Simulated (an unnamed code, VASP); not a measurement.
## CsYbF3 in two plane-wave programs

Aim: how closely do two programs agree when they are given the same cell, functional and k mesh? The cell is taken from a series of runs on this material, whose earlier steps may have relaxed, scaled, displaced or heated it; both programs get it as it stands.

Program: the unnamed code. Level of theory: plane waves, with VASP 6.6.1 beside it; PBEsol, DFT+U. Results are calculated unless marked as measured.

**1. The starting structure**

Symmetry: Pm-3m, No. 221, cubic system. Conventional cell: a = 4.582 Å, b = 4.582 Å, c = 4.582 Å, α = 90.00°, β = 90.00°, γ = 90.00°. Nearest to Cs lie 12 F at 3.24 Å. Nearest to Yb lie 6 F at 2.29 Å. Nearest to F lie 2 Yb at 2.29 Å and 4 Cs at 3.24 Å. Farther neighbours and most contacts between anions are not listed.

Coordinates:

```xyz
5
Lattice="4.5825 0.0000 0.0000 0.0000 4.5825 0.0000 0.0000 0.0000 4.5825" Properties=species:S:1:pos:R:3 pbc="T T T"
Cs    0.0000    0.0000    0.0000
Yb    2.2912    2.2912    2.2912
F     0.0000    2.2912    2.2912
F     2.2912    2.2912    0.0000
F     2.2912    0.0000    2.2912
```

**2. VASP: zone-centre phonons, PBEsol, DFT+U**

Second derivatives magnify differences that forces hide, and they need a tight electronic threshold.

Lines of VASP's logs that name or quote its potential files are left out.

The input, INCAR:

```
SYSTEM = CsYbF3
PREC = Accurate
ENCUT = 600
EDIFF = 1E-08
NELM = 200
ISMEAR = 0
SIGMA = 0.01
LREAL = .FALSE.
ALGO = Normal
GGA = PS
NBANDS = 33
LDAU = .TRUE.
LDAUTYPE = 2
LDAUL = -1 3 -1
LDAUU = 0 6 0
LDAUJ = 0 0 0
LDAUPRINT = 1
LASPH = .TRUE.
LMAXMIX = 6
LORBIT = 11
LWAVE = .FALSE.
LCHARG = .FALSE.
ISIF = 2
IBRION = 6
NFREE = 2
POTIM = 0.015
NSW = 1
GGA_COMPAT = .FALSE.
EFERMI = MIDGAP
KPAR = 2
```

The input, POSCAR:

```
CsYbF3
1.0
    4.5824617149      0.0000000000      0.0000000000
    0.0000000000      4.5824617149      0.0000000000
    0.0000000000      0.0000000000      4.5824617149
Cs Yb F
1 1 3
Direct
    0.0000000000      0.0000000000      0.0000000000
    0.5000000000      0.5000000000      0.5000000000
    0.0000000000      0.5000000000      0.5000000000
    0.5000000000      0.5000000000      0.0000000000
    0.5000000000      0.0000000000      0.5000000000
```

The input, KPOINTS:

```
Automatic mesh
0
Gamma
8 8 8
0 0 0
```

Potentials, in the order of the species: Cs_sv, Yb and F (PBE family, release 64).

Run with:

```sh
> mpirun -np 2 vasp_std
```

Numbers of over 12 decimals in the logs are rounded to 6 here.

Log:

```text
[banner, memory and clock lines left out]
running    2 mpi-ranks, on    1 nodes
 distrk:  each k-point on    1 cores,    2 groups
 distr:  one band on    1 cores,    1 groups

 POSCAR found type information on POSCAR CsYbF
 POSCAR found :  3 types and       5 ions
|                                                                             |
|               ----> ADVICE to this user running VASP <----                  |
|                                                                             |
|     You enforced a specific xc type in the INCAR file but a different       |
|     [... a line on the potential file left out ...]
|     I HOPE YOU KNOW WHAT YOU ARE DOING!                                     |
|                                                                             |

 LDA part: xc-table for (Slater+PW92), standard interpolation
 POSCAR, INCAR and KPOINTS ok, starting setup
 FFT: planning ... GRIDC
 FFT: planning ... GRID_SOFT
 FFT: planning ... GRID
 WAVECAR not read
 entering main loop
       N       E                     dE             d eps       ncg     rms          rms(c)
DAV:   1     0.605588832497E+03    0.60559E+03   -0.25327E+04  3437   0.112E+04
DAV:   2     0.741122141358E+02   -0.53148E+03   -0.51125E+03  3592   0.137E+03
DAV:   3    -0.200714799235E+02   -0.94184E+02   -0.93193E+02  3372   0.278E+02
DAV:   4    -0.284212285831E+02   -0.83497E+01   -0.83043E+01  4277   0.679E+01
DAV:   5    -0.297054109870E+02   -0.12842E+01   -0.12828E+01  4068   0.211E+01    0.354E+01
DAV:   6    -0.270440249235E+02    0.26614E+01   -0.16062E+01  3668   0.701E+01    0.369E+01
DAV:   7    -0.270816212725E+02   -0.37596E-01   -0.22619E+00  4092   0.199E+01    0.333E+01
DAV:   8    -0.270941647498E+02   -0.12543E-01   -0.92161E-01  3812   0.261E+01    0.199E+01
DAV:   9    -0.270051769984E+02    0.88988E-01   -0.83196E-01  3820   0.232E+01    0.296E+01
DAV:  10    -0.269754186834E+02    0.29758E-01   -0.12093E-01  3572   0.391E+00    0.107E+01
DAV:  11    -0.269760110345E+02   -0.59235E-03   -0.14828E-02  3924   0.705E-01    0.883E+00
DAV:  12    -0.269759130063E+02    0.98028E-04   -0.26063E-03  3723   0.124E+00    0.428E+00
DAV:  13    -0.269757861212E+02    0.12689E-03   -0.78763E-03  3304   0.940E-01    0.339E+00
DAV:  14    -0.269757049977E+02    0.81123E-04   -0.76005E-04  3900   0.333E-01    0.154E+00
DAV:  15    -0.269756059256E+02    0.99072E-04   -0.23183E-04  3356   0.189E-01    0.241E-01
DAV:  16    -0.269756065087E+02   -0.58309E-06   -0.11584E-04  4148   0.127E-01    0.238E-01
DAV:  17    -0.269756095442E+02   -0.30355E-05   -0.23689E-05  3836   0.364E-02    0.107E-01
DAV:  18    -0.269756094001E+02    0.14411E-06   -0.10705E-06  3756   0.808E-03    0.848E-02
DAV:  19    -0.269756094270E+02   -0.26916E-07   -0.10544E-07  3579   0.284E-03    0.567E-02
DAV:  20    -0.269756093059E+02    0.12109E-06   -0.16202E-07  3571   0.701E-03    0.178E-02
DAV:  21    -0.269756093124E+02   -0.65429E-08   -0.23724E-08  2478   0.155E-03
   1 F= -.26975609E+02 E0= -.26975609E+02  d E =0.000000E+00
[... from here on, the cycles between the ionic steps are left out ...]
   2 F= -.26975481E+02 E0= -.26975481E+02  d E =0.000000E+00
   3 F= -.26975481E+02 E0= -.26975481E+02  d E =0.000000E+00
   4 F= -.26975002E+02 E0= -.26975002E+02  d E =0.000000E+00
   5 F= -.26975002E+02 E0= -.26975002E+02  d E =0.000000E+00
   6 F= -.26974987E+02 E0= -.26974987E+02  d E =0.000000E+00
   7 F= -.26974987E+02 E0= -.26974987E+02  d E =0.000000E+00
   8 F= -.26975520E+02 E0= -.26975520E+02  d E =0.000000E+00
 Finite differences progress:
  Degree of freedom:   4/  4
  Displacement:        1/  2
  Total:               7/  8
 bond charge predicted
       N       E                     dE             d eps       ncg     rms          rms(c)
DAV:   1    -0.269650073062E+02    0.10512E-01   -0.42865E+00  8254   0.106E+01    0.259E-01
DAV:   2    -0.269757765886E+02   -0.10769E-01   -0.11038E-01 12733   0.318E+00    0.115E-01
DAV:   3    -0.269756504060E+02    0.12618E-03   -0.11749E-03 12977   0.220E-01    0.107E-01
DAV:   4    -0.269755449236E+02    0.10548E-03   -0.20660E-04 12443   0.113E-01    0.494E-02
DAV:   5    -0.269755147615E+02    0.30162E-04   -0.13076E-04 11227   0.981E-02    0.196E-02
DAV:   6    -0.269755194735E+02   -0.47120E-05   -0.32804E-05 10978   0.359E-02    0.130E-02
DAV:   7    -0.269755198306E+02   -0.35713E-06   -0.35038E-06 13643   0.134E-02    0.113E-02
DAV:   8    -0.269755197464E+02    0.84177E-07   -0.48235E-07 12396   0.730E-03    0.909E-03
DAV:   9    -0.269755197619E+02   -0.15463E-07   -0.20711E-07 11642   0.343E-03    0.385E-03
DAV:  10    -0.269755197740E+02   -0.12122E-07   -0.19125E-08  9104   0.114E-03    0.125E-03
DAV:  11    -0.269755197740E+02    0.29104E-10   -0.28348E-09  6274   0.104E-03
   9 F= -.26975520E+02 E0= -.26975520E+02  d E =0.000000E+00
 Finite differences progress:
  Degree of freedom:   4/  4
  Displacement:        2/  2
  Total:               8/  8
```

From OUTCAR (step 2):

```text
ion  position               nearest neighbor table
   1  0.000  0.000  0.000-
   2  0.500  0.500  0.500-   3 2.29   4 2.29   5 2.29   4 2.29   5 2.29   3 2.29
   3  0.000  0.500  0.500-   2 2.29   2 2.29
   4  0.500  0.500  0.000-   2 2.29   2 2.29
   5  0.500  0.000  0.500-   2 2.29   2 2.29

  LATTYP: Found a simple cubic cell.
 ALAT       =     4.5824617149

 Subroutine GETGRP returns: Found 48 space group operations
 (whereof 48 operations were pure point group operations)

The static configuration has the point symmetry O_h .

 Found     35 irreducible k-points:

   k-points           NKPTS =     35   k-points in BZ     NKDIM =     35   number of bands    NBANDS=     33

   dimension x,y,z NGX =    40 NGY =   40 NGZ =   40
   dimension x,y,z NGXF=    80 NGYF=   80 NGZF=   80

   ENCUT  =  600.0 eV  44.10 Ry    6.64 a.u.   9.15  9.15  9.15*2*pi/ulx,y,z

   NELECT =      54.0000    total number of electrons

 k-points in reciprocal lattice and weights: Automatic mesh
   0.00000000  0.00000000  0.00000000       0.002
   0.12500000  0.00000000  0.00000000       0.012
   0.25000000  0.00000000  0.00000000       0.012
   0.37500000  0.00000000  0.00000000       0.012
   0.50000000  0.00000000  0.00000000       0.006
   0.12500000  0.12500000  0.00000000       0.023
   0.25000000  0.12500000  0.00000000       0.047
   0.37500000  0.12500000  0.00000000       0.047
   0.50000000  0.12500000  0.00000000       0.023
[...]
0.50000000  0.50000000  0.37500000       0.012
   0.50000000  0.50000000  0.50000000       0.002

atom =   2  type =  2  l = 3

 onsite density matrix

spin component  1

  0.9995  0.0000  0.0044  0.0000 -0.0000 -0.0000 -0.0000
  0.0000  0.9875 -0.0000 -0.0000 -0.0000 -0.0000  0.0000
  0.0044 -0.0000  0.9972  0.0000  0.0000 -0.0000 -0.0000
  0.0000 -0.0000  0.0000  1.0029 -0.0000  0.0000  0.0000
 -0.0000 -0.0000  0.0000 -0.0000  0.9972 -0.0000 -0.0044
 -0.0000 -0.0000 -0.0000  0.0000 -0.0000  0.9937 -0.0000
 -0.0000  0.0000 -0.0000  0.0000 -0.0044 -0.0000  0.9995

spin component  2

 occupancies and eigenvectors

  o =  0.9875  v =  0.0000  1.0000 -0.0000 -0.0000 -0.0000 -0.0000  0.0000  0.0000  0.0000  0.0000  0.0000  0.0000  0.0000  0.0000      0.0000  0.0000  0.0000  0.0000  0.0000  0.0000  0.0000  0.0000  0.0000  0.0000  0.0000  0.0000  0.0000  0.0000
  o =  0.9875  v =  0.0000  0.0000  0.0000  0.0000  0.0000  0.0000  0.0000  0.0000  1.0000 -0.0000 -0.0000 -0.0000 -0.0000  0.0000      0.0000  0.0000  0.0000  0.0000  0.0000  0.0000  0.0000  0.0000  0.0000  0.0000  0.0000  0.0000  0.0000  0.0000
  o =  0.9937  v = -0.0000  0.0000  0.0000 -0.0001 -0.0000  1.0000 -0.0000  0.0000  0.0000  0.0000  0.0000  0.0000  0.0000  0.0000      0.0000  0.0000  0.0000  0.0000  0.0000  0.0000  0.0000  0.0000  0.0000  0.0000  0.0000  0.0000  0.0000  0.0000
  o =  0.9937  v =  0.0000  0.0000  0.0000  0.0000  0.0000  0.0000  0.0000 -0.0000  0.0000  0.0000 -0.0001 -0.0000  1.0000 -0.0000      0.0000  0.0000  0.0000  0.0000  0.0000  0.0000  0.0000  0.0000  0.0000  0.0000  0.0000  0.0000  0.0000  0.0000
  o =  0.9937  v =  0.0000  0.0000  0.0000  0.0000  0.0000  0.0000  0.0000  0.6125 -0.0000 -0.7905 -0.0000 -0.0000  0.0000  0.0000      0.0000  0.0000  0.0000  0.0000  0.0000  0.0000  0.0000  0.0000  0.0000  0.0000  0.0000  0.0000  0.0000  0.0000
[...]
-----------------------------------------------------------------------------------
      0.00000      0.00000      0.00000         0.000000      0.000503      0.000000
      2.29123      2.29123      2.29123         0.000000     -0.004689      0.000000
      0.00000      2.27623      2.29123         0.000000      0.012191      0.000000
      2.29123      2.29123      0.00000         0.000000      0.002402      0.000000
      2.29123      0.00000      2.29123         0.000000     -0.010408      0.000000
 -----------------------------------------------------------------------------------
    total drift:                                0.000003     -0.000479      0.000001

  FREE ENERGIE OF THE ION-ELECTRON SYSTEM (eV)
  ---------------------------------------------------
  free  energy   TOTEN  =       -26.9755197740 eV

  energy  without entropy=      -26.9755197740  energy(sigma->0) =      -26.97551977

 Eigenvectors and eigenvalues of the dynamical matrix
 ----------------------------------------------------

   1 f  =    8.805963 THz    55.329499 2PiTHz  293.735316 cm-1    36.418521 meV
             X         Y         Z           dx          dy          dz
      0.000000  0.000000  0.000000    -0.012860   -0.000177    0.000000
      2.291231  2.291231  2.291231    -0.222306   -0.003058   -0.000000
      0.000000  2.291231  2.291231     0.958142   -0.001745    0.000000
      2.291231  2.291231  0.000000    -0.126865   -0.001745    0.000000
      2.291231  0.000000  2.291231    -0.126865    0.013180   -0.000000

   2 f  =    8.805963 THz    55.329499 2PiTHz  293.735316 cm-1    36.418521 meV
             X         Y         Z           dx          dy          dz
      0.000000  0.000000  0.000000    -0.000082    0.005977   -0.011387
      2.291231  2.291231  2.291231    -0.001421    0.103331   -0.196850
      0.000000  2.291231  2.291231     0.006126    0.058969   -0.112337
      2.291231  2.291231  0.000000    -0.000811    0.058969    0.848427
      2.291231  0.000000  2.291231    -0.000811   -0.445359   -0.112337

   3 f  =    8.805963 THz    55.329499 2PiTHz  293.735316 cm-1    36.418521 meV
             X         Y         Z           dx          dy          dz
      0.000000  0.000000  0.000000    -0.000157    0.011386    0.005978
      2.291231  2.291231  2.291231    -0.002707    0.196832    0.103341
      0.000000  2.291231  2.291231     0.011669    0.112327    0.058974
      2.291231  2.291231  0.000000    -0.001545    0.112327   -0.445401
      2.291231  0.000000  2.291231    -0.001545   -0.848346    0.058974

   4 f  =    3.592796 THz    22.574202 2PiTHz  119.842768 cm-1    14.858603 meV
             X         Y         Z           dx          dy          dz
      0.000000  0.000000  0.000000     0.041128   -0.066225   -0.002931
      2.291231  2.291231  2.291231    -0.259316    0.417551    0.018480
      0.000000  2.291231  2.291231     0.025856   -0.519700   -0.023001
      2.291231  2.291231  0.000000     0.322754   -0.519700   -0.001843
      2.291231  0.000000  2.291231     0.322754   -0.041633   -0.023001

   5 f  =    3.592796 THz    22.574202 2PiTHz  119.842768 cm-1    14.858603 meV
             X         Y         Z           dx          dy          dz
      0.000000  0.000000  0.000000    -0.028147   -0.014323   -0.071333
      2.291231  2.291231  2.291231     0.177469    0.090310    0.449760
      0.000000  2.291231  2.291231    -0.017695   -0.112403   -0.559788
      2.291231  2.291231  0.000000    -0.220885   -0.112403   -0.044845
      2.291231  0.000000  2.291231    -0.220885   -0.009005   -0.559788

   6 f  =    3.592796 THz    22.574202 2PiTHz  119.842768 cm-1    14.858603 meV
             X         Y         Z           dx          dy          dz
      0.000000  0.000000  0.000000    -0.060017   -0.038665    0.031446
      2.291231  2.291231  2.291231     0.378411    0.243784   -0.198267
      0.000000  2.291231  2.291231    -0.037730   -0.303422    0.246770
      2.291231  2.291231  0.000000    -0.470985   -0.303422    0.019769
      2.291231  0.000000  2.291231    -0.470985   -0.024307    0.246770

   7 f  =    2.901782 THz    18.232431 2PiTHz   96.793015 cm-1    12.000799 meV
             X         Y         Z           dx          dy          dz
      0.000000  0.000000  0.000000    -0.000000    0.000000    0.000000
      2.291231  2.291231  2.291231     0.000000    0.000000    0.000000
      0.000000  2.291231  2.291231     0.000000   -0.064701    0.024485
      2.291231  2.291231  0.000000     0.703715    0.064701   -0.000000
      2.291231  0.000000  2.291231    -0.703715    0.000000   -0.024485

   8 f  =    2.901782 THz    18.232431 2PiTHz   96.793015 cm-1    12.000799 meV
             X         Y         Z           dx          dy          dz
      0.000000  0.000000  0.000000     0.000000    0.000000   -0.000000
      2.291231  2.291231  2.291231     0.000000   -0.000000    0.000000
      0.000000  2.291231  2.291231    -0.000000    0.704125    0.006955
      2.291231  2.291231  0.000000     0.064497   -0.704125    0.000000
      2.291231  0.000000  2.291231    -0.064497   -0.000000   -0.006955

   9 f  =    2.901782 THz    18.232431 2PiTHz   96.793015 cm-1    12.000799 meV
             X         Y         Z           dx          dy          dz
      0.000000  0.000000  0.000000    -0.000000    0.000000   -0.000000
      2.291231  2.291231  2.291231     0.000000   -0.000000    0.000000
      0.000000  2.291231  2.291231     0.000000    0.004689   -0.706649
      2.291231  2.291231  0.000000     0.025018   -0.004689   -0.000000
      2.291231  0.000000  2.291231    -0.025018    0.000000    0.706649

  10 f  =    1.780983 THz    11.190249 2PiTHz   59.407213 cm-1     7.365552 meV
             X         Y         Z           dx          dy          dz
      0.000000  0.000000  0.000000    -0.024036   -0.016977   -0.795128
      2.291231  2.291231  2.291231     0.014447    0.010204    0.477914
      0.000000  2.291231  2.291231     0.004920    0.005042    0.236132
      2.291231  2.291231  0.000000     0.007138    0.005042    0.162744
      2.291231  0.000000  2.291231     0.007138    0.003475    0.236132

  11 f  =    1.780983 THz    11.190249 2PiTHz   59.407213 cm-1     7.365552 meV
             X         Y         Z           dx          dy          dz
      0.000000  0.000000  0.000000     0.612308   -0.508049   -0.007662
      2.291231  2.291231  2.291231    -0.368030    0.305365    0.004605
      0.000000  2.291231  2.291231    -0.125325    0.150877    0.002275
      2.291231  2.291231  0.000000    -0.181839    0.150877    0.001568
      2.291231  0.000000  2.291231    -0.181839    0.103986    0.002275

  12 f  =    1.780983 THz    11.190249 2PiTHz   59.407213 cm-1     7.365552 meV
             X         Y         Z           dx          dy          dz
      0.000000  0.000000  0.000000    -0.507538   -0.612121    0.028412
      2.291231  2.291231  2.291231     0.305058    0.367917   -0.017077
      0.000000  2.291231  2.291231     0.103881    0.181784   -0.008438
      2.291231  2.291231  0.000000     0.150725    0.181784   -0.005815
      2.291231  0.000000  2.291231     0.150725    0.125287   -0.008438

  13 f/i=    0.011206 THz     0.070406 2PiTHz    0.373776 cm-1     0.046342 meV
             X         Y         Z           dx          dy          dz
      0.000000  0.000000  0.000000     0.168683    0.576010    0.020332
      2.291231  2.291231  2.291231     0.194585    0.664460    0.023454
      0.000000  2.291231  2.291231     0.064580    0.221396    0.007815
      2.291231  2.291231  0.000000     0.064835    0.221396    0.007784
      2.291231  0.000000  2.291231     0.064835    0.220526    0.007815

  14 f/i=    0.011206 THz     0.070406 2PiTHz    0.373776 cm-1     0.046342 meV
             X         Y         Z           dx          dy          dz
      0.000000  0.000000  0.000000    -0.576363    0.168482    0.008618
      2.291231  2.291231  2.291231    -0.664867    0.194354    0.009941
      0.000000  2.291231  2.291231    -0.220661    0.064758    0.003312
      2.291231  2.291231  0.000000    -0.221532    0.064758    0.003299
      2.291231  0.000000  2.291231    -0.221532    0.064504    0.003312

  15 f/i=    0.011206 THz     0.070406 2PiTHz    0.373776 cm-1     0.046342 meV
             X         Y         Z           dx          dy          dz
      0.000000  0.000000  0.000000    -0.002562    0.021934   -0.600139
      2.291231  2.291231  2.291231    -0.002955    0.025302   -0.692294
      0.000000  2.291231  2.291231    -0.000981    0.008431   -0.230670
      2.291231  2.291231  0.000000    -0.000985    0.008431   -0.229764
      2.291231  0.000000  2.291231    -0.000985    0.008397   -0.230670

 ELASTIC MODULI CONTR FROM IONIC RELAXATION (kBar)
 Direction    XX          YY          ZZ          XY          YZ          ZX
 --------------------------------------------------------------------------------
 XX           0.0000      0.0000      0.0000      0.0000      0.0000      0.0000
 YY           0.0000      0.0000      0.0000      0.0000      0.0000      0.0000
 ZZ           0.0000      0.0000      0.0000      0.0000      0.0000      0.0000
 XY           0.0000      0.0000      0.0000      0.0000      0.0000      0.0000
 YZ           0.0000      0.0000      0.0000      0.0000      0.0000      0.0000
 ZX           0.0000      0.0000      0.0000      0.0000      0.0000      0.0000
 --------------------------------------------------------------------------------

 total charge
# of ion       s       p       d       f       tot
--------------------------------------------------
    1        1.842   4.699   0.028   0.000   6.568
    2        2.080   6.097   0.289  13.940  22.406
    3        1.725   4.351   0.000   0.000   6.076
    4        1.725   4.351   0.000   0.000   6.076
    5        1.725   4.351   0.000   0.000   6.076
--------------------------------------------------
tot          9.098  23.848   0.317  13.940  47.203
```

CONTCAR:

```
CsYbF3
   1.00000000000000
     4.5824617149000000    0.0000000000000000    0.0000000000000000
     0.0000000000000000    4.5824617149000000    0.0000000000000000
     0.0000000000000000    0.0000000000000000    4.5824617149000000
  Cs              Yb              F
     1     1     3
Direct
     0.0000000000000000    0.0000000000000000    0.0000000000000000
     0.5000000000000000    0.5000000000000000    0.5000000000000000
     0.0000000000000000    0.4967266502301095    0.5000000000000001
     0.5000000000000000    0.5000000000000000    0.0000000000000000
     0.5000000000000000    0.0000000000000000    0.5000000000000000
```

This run has no spin polarisation, so a moment on Yb, if there is one, isn't seen. The last energy, forces, stress and levels in OUTCAR belong to the last displaced cell, not to the cell of POSCAR. DFT+U on an f shell has many metastable occupations, and no search among them was made.

Levels, forces or a CONTCAR printed for this step are those of its last displaced cell, not of the structure at rest.

(Part 1 of 2 ends here.)

[Lines on the potential files, build, host, timing and source positions are cut from VASP's logs without a mark.]

[Logs are printed without paths, hosts, clocks, repeated set-up lines and the standing remarks that a program may print on its own settings, such as how far it seeks lower states.]

[Hosts, paths, dates, database ids (printed as entryN), source tags and the programs' standing remarks are cut or masked in the printed files.]

[VASP runs that did not converge can be left out without a line of their own.]
